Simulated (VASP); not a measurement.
# SrPd5 (P6/mmm) in VASP: notebook

SrPd5 is run at these levels: r2SCAN; tasks: single point.

Program: VASP 6.6.1. These are calculated values, not measurements. Logs are shortened: lines on timing, memory, paths and dates and some standing lists are left out, and cuts for length are marked.

## Step 1: The cell of the first run

The structure is hexagonal, space group P6/mmm (No. 191). Conventional cell: a = 5.410 Å, b = 5.410 Å, c = 4.392 Å, α = 90.00°, β = 90.00°, γ = 120.00°. Sr (site symmetry 6/mmm) has 18 Pd at 3.12 to 3.48 Å within 4.1 Å. Within 3.6 Å of Pd (site symmetry -6m2) lie 9 Pd at 2.69 to 3.12 Å and 3 Sr at 3.12 Å. Within 3.6 Å of Pd (site symmetry mmm) lie 8 Pd at 2.69 to 2.71 Å and 4 Sr at 3.48 Å.

## Step 2: Single point, r2SCAN

POSCAR

```
SrPd5
1.0
    5.4102380939      0.0000000000      0.0000000000
   -2.7051190469      4.6854036298      0.0000000000
    0.0000000000      0.0000000000      4.3923554783
Sr Pd
1 5
Direct
    0.0000000000      0.0000000000      0.0000000000
    0.3333333333      0.6666666667      0.0000000000
    0.6666666667      0.3333333333      0.0000000000
    0.5000000000      0.0000000000      0.5000000000
    0.5000000000      0.5000000000      0.5000000000
    0.0000000000      0.5000000000      0.5000000000
```

INCAR.step1

```
SYSTEM = SrPd5
ALGO     = Normal         ! electronic algorithm
EDIFF    = 1E-4           ! SCF threshold, eV
ENCUT    = 520            ! plane-wave cutoff, eV
GGA      = PE             ! functional
ISMEAR   = 0              ! smearing method
LASPH    = .TRUE.         ! aspherical terms in the spheres
LCHARG   = .FALSE.        ! write CHGCAR
LREAL    = .FALSE.        ! projectors in reciprocal space
LWAVE    = .TRUE.         ! write WAVECAR
NBANDS   = 39             ! bands
NELM     = 100            ! most SCF steps
PREC     = Accurate       ! precision mode
SIGMA    = 0.1            ! smearing width, eV
```

INCAR.step2

```
SYSTEM = SrPd5
ALGO     = Normal         ! electronic algorithm
EDIFF    = 1E-6           ! SCF threshold, eV
ENCUT    = 520            ! plane-wave cutoff, eV
ISIF     = 2              ! what is computed and relaxed
ISMEAR   = 0              ! smearing method
ISTART   = 1            
LASPH    = .TRUE.         ! aspherical terms in the spheres
LCHARG   = .FALSE.        ! write CHGCAR
LMIXTAU  = .TRUE.       
LREAL    = .FALSE.        ! projectors in reciprocal space
LWAVE    = .FALSE.        ! write WAVECAR
METAGGA  = R2SCAN         ! meta-GGA
NBANDS   = 39             ! bands
NELM     = 100            ! most SCF steps
PREC     = Accurate       ! precision mode
SIGMA    = 0.1            ! smearing width, eV
```

KPOINTS

```
k-points
0
G
  9 9 8
  0 0 0
```

Potentials or basis: VASP PAW PBE potentials, release 64 (Sr_sv, Pd).

Started as:

```console
$ cat potpaw_PBE.64/Sr_sv/POTCAR potpaw_PBE.64/Pd/POTCAR > POTCAR
$ cp INCAR.step1 INCAR
$ mpirun -np 1 vasp_std > vasp.out
$ cp INCAR.step2 INCAR
$ mpirun -np 1 vasp_std > vasp.out
```

OUTCAR:

```text
SYSTEM = SrPd5
   EDIFF = 1E-6
   ENCUT = 520
   ISIF = 2
   ISMEAR = 0
   ISTART = 1
   LASPH = .TRUE.
   LREAL = .FALSE.
   METAGGA = R2SCAN
   NELM = 100
   PREC = Accurate

 ion  position               nearest neighbor table
   1  0.000  0.000  0.000-   2 3.12   3 3.12   2 3.12   3 3.12   3 3.12   2 3.12   6 3.48   6 3.48
                             6 3.48   6 3.48   5 3.48   5 3.48   5 3.48   5 3.48   4 3.48   4 3.48
   2  0.333  0.667  0.000-   4 2.69   4 2.69   6 2.69   6 2.69   5 2.69   5 2.69   3 3.12   1 3.12
                             3 3.12   1 3.12   1 3.12   3 3.12
   3  0.667  0.333  0.000-   4 2.69   4 2.69   6 2.69   6 2.69   5 2.69   5 2.69   2 3.12   1 3.12
                             2 3.12   1 3.12   1 3.12   2 3.12
   4  0.500  0.000  0.500-   2 2.69   3 2.69   2 2.69   3 2.69   5 2.71   5 2.71   6 2.71   6 2.71
                             1 3.48   1 3.48   1 3.48   1 3.48
   5  0.500  0.500  0.500-   2 2.69   3 2.69   2 2.69   3 2.69   4 2.71   4 2.71   6 2.71   6 2.71
                             1 3.48   1 3.48   1 3.48   1 3.48
   6  0.000  0.500  0.500-   2 2.69   3 2.69   2 2.69   3 2.69   4 2.71   4 2.71   5 2.71   5 2.71
                             1 3.48   1 3.48   1 3.48   1 3.48

  LATTYP: Found a hexagonal cell.
 ALAT       =     5.4102380939
 C/A-ratio  =     0.8118599223

  Lattice vectors:

 A1 = (   5.4102380939,   0.0000000000,   0.0000000000)
 A2 = (  -2.7051190469,   4.6854036298,   0.0000000000)
 A3 = (   0.0000000000,   0.0000000000,   4.3923554783)

Analysis of symmetry for initial positions (statically):
=====================================================================
 Subroutine PRICEL returns:
 Original cell was already a primitive cell.

 Routine SETGRP: Setting up the symmetry group for a
 hexagonal supercell.

 Subroutine GETGRP returns: Found 24 space group operations
 (whereof 24 operations were pure point group operations)
 out of a pool of 24 trial point group operations.

The static configuration has the point symmetry D_6h.

Analysis of symmetry for dynamics (positions and initial velocities):
=====================================================================
 Subroutine PRICEL returns:
 Original cell was already a primitive cell.

 Routine SETGRP: Setting up the symmetry group for a
 hexagonal supercell.

 Subroutine GETGRP returns: Found 24 space group operations
 (whereof 24 operations were pure point group operations)
 out of a pool of 24 trial point group operations.

The dynamic configuration has the point symmetry D_6h.

 Subroutine INISYM returns: Found 24 space group operations
 (whereof 24 operations are pure point group operations),
 and found     1 'primitive' translations

----------------------------------------------------------------------------------------

                                     Primitive cell

  volume of cell :     111.3425

  direct lattice vectors                    reciprocal lattice vectors
     5.410238094  0.000000000  0.000000000     0.184834749  0.106714392  0.000000000
    -2.705119047  4.685403630  0.000000000     0.000000000  0.213428784  0.000000000
     0.000000000  0.000000000  4.392355478     0.000000000  0.000000000  0.227668276

  length of vectors
     5.410238094  5.410238094  4.392355478     0.213428784  0.213428784  0.227668276

  position of ions in fractional coordinates (direct lattice)
     0.000000000  0.000000000  0.000000000
     0.333333333  0.666666667  0.000000000
     0.666666667  0.333333333  0.000000000
     0.500000000  0.000000000  0.500000000
     0.500000000  0.500000000  0.500000000
     0.000000000  0.500000000  0.500000000

  ion indices of the primitive-cell ions
   primitive index   ion index
                 1           1
                 2           2
                 3           3
                 4           4
                 5           5
                 6           6

----------------------------------------------------------------------------------------

 KPOINTS: k-points

Automatic generation of k-mesh.
 Grid dimensions read from file:
 generate k-points for:    9    9    8

 Generating k-lattice:

  Cartesian coordinates                     Fractional coordinates (reciprocal lattice)
     0.020537194  0.011857155  0.000000000     0.111111111  0.000000000  0.000000000
     0.000000000  0.023714309  0.000000000     0.000000000  0.111111111  0.000000000
     0.000000000  0.000000000  0.028458535     0.000000000  0.000000000  0.125000000

  Length of vectors
     0.023714309  0.023714309  0.028458535

  Shift w.r.t. Gamma in fractional coordinates (k-lattice)
     0.000000000  0.000000000  0.000000000

 Subroutine IBZKPT returns following result:
 ===========================================

 Found     60 irreducible k-points:

 Following reciprocal coordinates:
            Coordinates               Weight
  0.000000  0.000000  0.000000      1.000000
  0.111111 -0.000000  0.000000      6.000000
  0.222222 -0.000000  0.000000      6.000000
  0.333333 -0.000000  0.000000      6.000000
  0.444444 -0.000000  0.000000      6.000000
  0.111111  0.111111  0.000000      6.000000
[... 16 lines left out ...]
  0.333333  0.222222  0.125000     24.000000
  0.333333  0.333333  0.125000      4.000000
 [... further k-points ...]
   k-points           NKPTS =     60   k-points in BZ     NKDIM =     60   number of bands    NBANDS=     39
   number of dos      NEDOS =    301   number of ions     NIONS =      6
   total plane-waves  NPLWV =  57600
   dimension x,y,z NGX =    40 NGY =   40 NGZ =   36
   dimension x,y,z NGXF=    80 NGYF=   80 NGZF=   72
   ions per type =               1   5
   NGX,Y,Z   is equivalent  to a cutoff of  12.29, 12.29, 13.63 a.u.
   NGXF,Y,Z  is equivalent  to a cutoff of  24.58, 24.58, 27.25 a.u.
 SYSTEM =  SrPd5
   PREC   = accura    normal or accurate (medium, high low for compatibility)
   ISTART =      1    job   : 0-new  1-cont  2-samecut
   ICHARG =      0    charge: 1-file 2-atom 10-const
   ISPIN  =      1    spin polarized calculation?
   LNONCOLLINEAR =      F non collinear calculations
   LSORBIT =      F    spin-orbit coupling
   LASPH  =      T    aspherical Exc in radial PAW
   ENCUT  =  520.0 eV  38.22 Ry    6.18 a.u.  10.06 10.06  8.17*2*pi/ulx,y,z
   NELM   =    100;   NELMIN=  2; NELMDL=  0     # of ELM steps
   EDIFF  = 0.1E-05   stopping-criterion for ELM
   LREAL  =      F    real-space projection
   EDIFFG = 0.1E-04   stopping-criterion for IOM
   NSW    =      0    number of steps for IOM
   IBRION =     -1    ionic relax: 0-MD 1-quasi-New 2-CG
   NFREE  =      0    steps in history (QN), initial steepest desc. (CG)
   ISIF   =      2    stress and relaxation
   ISYM   =      2    0-nonsym 1-usesym 2-fastsym
   POTIM  = 0.5000    time-step for ionic-motion
   TEBEG  =    0.0;   TEEND  =   0.0 temperature during run
   PSTRESS=    0.0 pullay stress
   NELECT =      60.0000    total number of electrons
   NUPDOWN=      -1.0000    fix difference up-down
   EMIN   =  10.00;   EMAX   =-10.00  energy-range for DOS
   EFERMI =   0.00;   METHOD = LEGACY
   ISMEAR =     0;   SIGMA  =   0.10  broadening in eV -4-tet -1-fermi 0-gaus
   EFERMI_NEDOS =   21; number of points for ismear=-14 and -15
   IALGO  =     38    algorithm
   IMIX   =      4    mixing-type and parameters
     AMIX     =   0.40;   BMIX     =  1.00
     AMIX_MAG =   1.60;   BMIX_MAG =  1.00
  volume/ion in A,a.u.               =      18.56       125.23
  Fermi-wavevector in a.u.,A,eV,Ry     =   1.332207  2.517506 24.147277  1.774775
  Thomas-Fermi vector in A             =   2.461159
   LORBIT       =      0    0 simple, 1 ext, 2 COOP (PROOUT), +10 PAW based schemes
   METAGGA = R2SCAN    functional components
   LHFCALC =     F    Hartree Fock is set to
   AEXX    =    0.0000 exact exchange contribution
   IVDW    =     0    specifies the selected vdW correction
   LEPSILON=     F    determine dielectric tensor
   LRPA    =     F    only Hartree local field effects (RPA)
 non-spin polarized calculation
 Gauss-broadening in eV      SIGMA  =   0.10
  energy-cutoff  :      520.00
  volume of cell :      111.34
 maximum number of plane-waves:      3018
   NGX = 21   NGY = 21   NGZ = 17

 number of electron      60.0000014 magnetization

 Free energy of the ion-electron system (eV)
  ---------------------------------------------------
  ext. energy  EPLUGINS =         0.00000000
  ---------------------------------------------------
  free energy    TOTEN  =      -132.20134635 eV

  energy without entropy =     -132.17149714  energy(sigma->0) =     -132.18642175

 E-fermi :   6.9183     XC(G=0): -12.3914

 val. band max:        6.9180910995   @ k =   0.3333   0.1111   0.3750
 cond. band min:       6.9241781029   @ k =   0.4444   0.1111   0.3750
 fundamental gap:      0.0060870034
 Fermi energy:         6.9182865839

 k-point     1 :       0.0000    0.0000    0.0000
  band No.  band energies     occupation
      1     -28.9813      2.00000
      2     -10.4431      2.00000
      3     -10.4431      2.00000
      4     -10.4184      2.00000
      5       0.3460      2.00000
      6       1.7444      2.00000
[... 31 lines left out ...]
     38      13.2781      0.00000
     39      13.2781      0.00000

 k-point     2 :       0.1111   -0.0000    0.0000
  band No.  band energies     occupation
      1     -28.9812      2.00000
      2     -10.4463      2.00000
      3     -10.4430      2.00000
      4     -10.4188      2.00000
      5       0.4400      2.00000
      6       1.8258      2.00000
[... 31 lines left out ...]
     38      13.2395      0.00000
     39      13.3923      0.00000

 k-point     3 :       0.2222   -0.0000    0.0000
  band No.  band energies     occupation
      1     -28.9809      2.00000
      2     -10.4543      2.00000
      3     -10.4428      2.00000
      4     -10.4200      2.00000
      5       0.7049      2.00000
      6       2.0526      2.00000
[... 832 lines left out ...]
 k-point    23 :       0.3333    0.2222    0.1250
  band No.  band energies     occupation
      1     -28.9797      2.00000
      2     -10.4610      2.00000
      3     -10.4484      2.00000
      4     -10.4347      2.00000
      5       1.7375      2.00000
      6       2.2555      2.00000
[... 31 lines left out ...]
     38      14.1295      0.00000
     39      14.6658      0.00000

 k-point    24 :       0.3333    0.3333    0.1250
  band No.  band energies     occupation
      1     -28.9797      2.00000
      2     -10.4552      2.00000
      3     -10.4552      2.00000
      4     -10.4348      2.00000
      5       2.0510      2.00000
      6       2.0510      2.00000
[... 31 lines left out ...]
     38      14.5862      0.00000
     39      14.5862      0.00000

 [... further k-points ...]
[... 5 lines left out ...]
  --------------------------------------------------------------------------------------
  -------------------------------------------------------------------------------------
  Total        0.3228643      0.3228643      0.2222223      0.0000000     -0.0000000      0.0000000
  in kB        4.6458994      4.6458994      3.1976972      0.0000000     -0.0000000      0.0000000
  external PRESSURE =       4.1631653 kB  Pullay stress =       0.0000000 kB

 VOLUME and BASIS-vectors are now :
 -----------------------------------------------------------------------------
  energy-cutoff  :      520.00
  volume of cell :      111.34
      direct lattice vectors                 reciprocal lattice vectors
     5.410238094  0.000000000  0.000000000     0.184834749  0.106714392  0.000000000
    -2.705119047  4.685403630  0.000000000     0.000000000  0.213428784  0.000000000
     0.000000000  0.000000000  4.392355478     0.000000000  0.000000000  0.227668276

 POSITION                                       TOTAL-FORCE (eV/Angst)
 -----------------------------------------------------------------------------------
      0.00000      0.00000      0.00000        -0.000000      0.000000     -0.000000
     -0.00000      3.12360      0.00000        -0.000000     -0.000000     -0.000000
      2.70512      1.56180      0.00000         0.000000      0.000000      0.000000
      2.70512      0.00000      2.19618        -0.000000      0.000000     -0.000000
      1.35256      2.34270      2.19618        -0.000000      0.000000     -0.000000
     -1.35256      2.34270      2.19618        -0.000000      0.000000     -0.000000
 -----------------------------------------------------------------------------------
    total drift:                               -0.000000     -0.000000     -0.000000

  FREE ENERGIE OF THE ION-ELECTRON SYSTEM (eV)
  ---------------------------------------------------
  free  energy   TOTEN  =      -132.2013463535 eV

  energy  without entropy=     -132.1714971421  energy(sigma->0) =     -132.18642175
```

It took 5.2 min on 1 thread of Intel Xeon 6975P-C (Granite Rapids), shared host; peak memory 0.39 GiB.

What came out:

```
Free energy            : -132.2013 eV
Pressure               : 0.4 GPa
Band gap on the k mesh : zero (bands 30 and 31 overlap by 0.75 eV)
```

Caveat: the PAW data sets were made with another functional, which shifts forces and pressure a little.

## Step 3: Single point, r2SCAN

POSCAR is that of step 2.

INCAR.step1

```
PREC = Accurate ; ENCUT = 520
ISMEAR = 0 ; SIGMA = 0.1
LREAL = F ; LASPH = T
NELM = 100 ; NBANDS = 39
GGA = PE ; ALGO = Normal
EDIFF = 1E-4 ; LWAVE = T
LCHARG = F
```

INCAR.step2

```
PREC = Accurate ; ENCUT = 520
EDIFF = 1E-6 ; ISMEAR = 0
SIGMA = 0.1 ; LREAL = F
LASPH = T ; NELM = 100
ALGO = Normal ; ISIF = 2
LWAVE = F ; LCHARG = F
METAGGA = R2SCAN ; LMIXTAU = T
NBANDS = 39 ; ISTART = 1
```

KPOINTS

```
Automatic mesh
0
Gamma
  9 9 8
```

Potentials or basis: VASP PAW PBE potentials, release 64 (Sr_sv, Pd).

Started as:

```console
$ cat potpaw_PBE.64/Sr_sv/POTCAR potpaw_PBE.64/Pd/POTCAR > POTCAR
$ cp INCAR.step1 INCAR
$ mpirun -np 1 vasp_std > vasp.out
$ cp INCAR.step2 INCAR
$ mpirun -np 1 vasp_std > vasp.out
```

It took 5.2 min on 1 thread of Intel Xeon 6975P-C (Granite Rapids), shared host; peak memory 0.39 GiB.

Results (log left out):

- Free energy: -132.2013 eV
- Pressure: 0.4 GPa
- Band gap on the k mesh: zero (bands 30 and 31 overlap by 0.75 eV)

Stress tensor (GPa, compression positive):
```
0.46 0.00 0.00
0.00 0.46 0.00
0.00 0.00 0.32
```

Levels at points of the mesh, in eV from the Fermi level:
| k point | band 26 | band 27 | band 28 | band 29 | band 30 | band 31 | band 32 | band 33 | band 34 | band 35 |
| --- | --- | --- | --- | --- | --- | --- | --- | --- | --- | --- |
| (0.00, 0.00, 0.00) | -0.96 | -0.96 | 0.24 | 0.24 | 0.31 | 2.24 | 2.63 | 3.05 | 3.05 | 3.68 |
| (0.00, 0.00, 0.50) | -0.69 | -0.69 | -0.51 | 0.23 | 0.23 | 0.31 | 1.94 | 1.94 | 2.29 | 2.67 |

Caveat: the PAW data sets were made with another functional, which shifts forces and pressure a little.
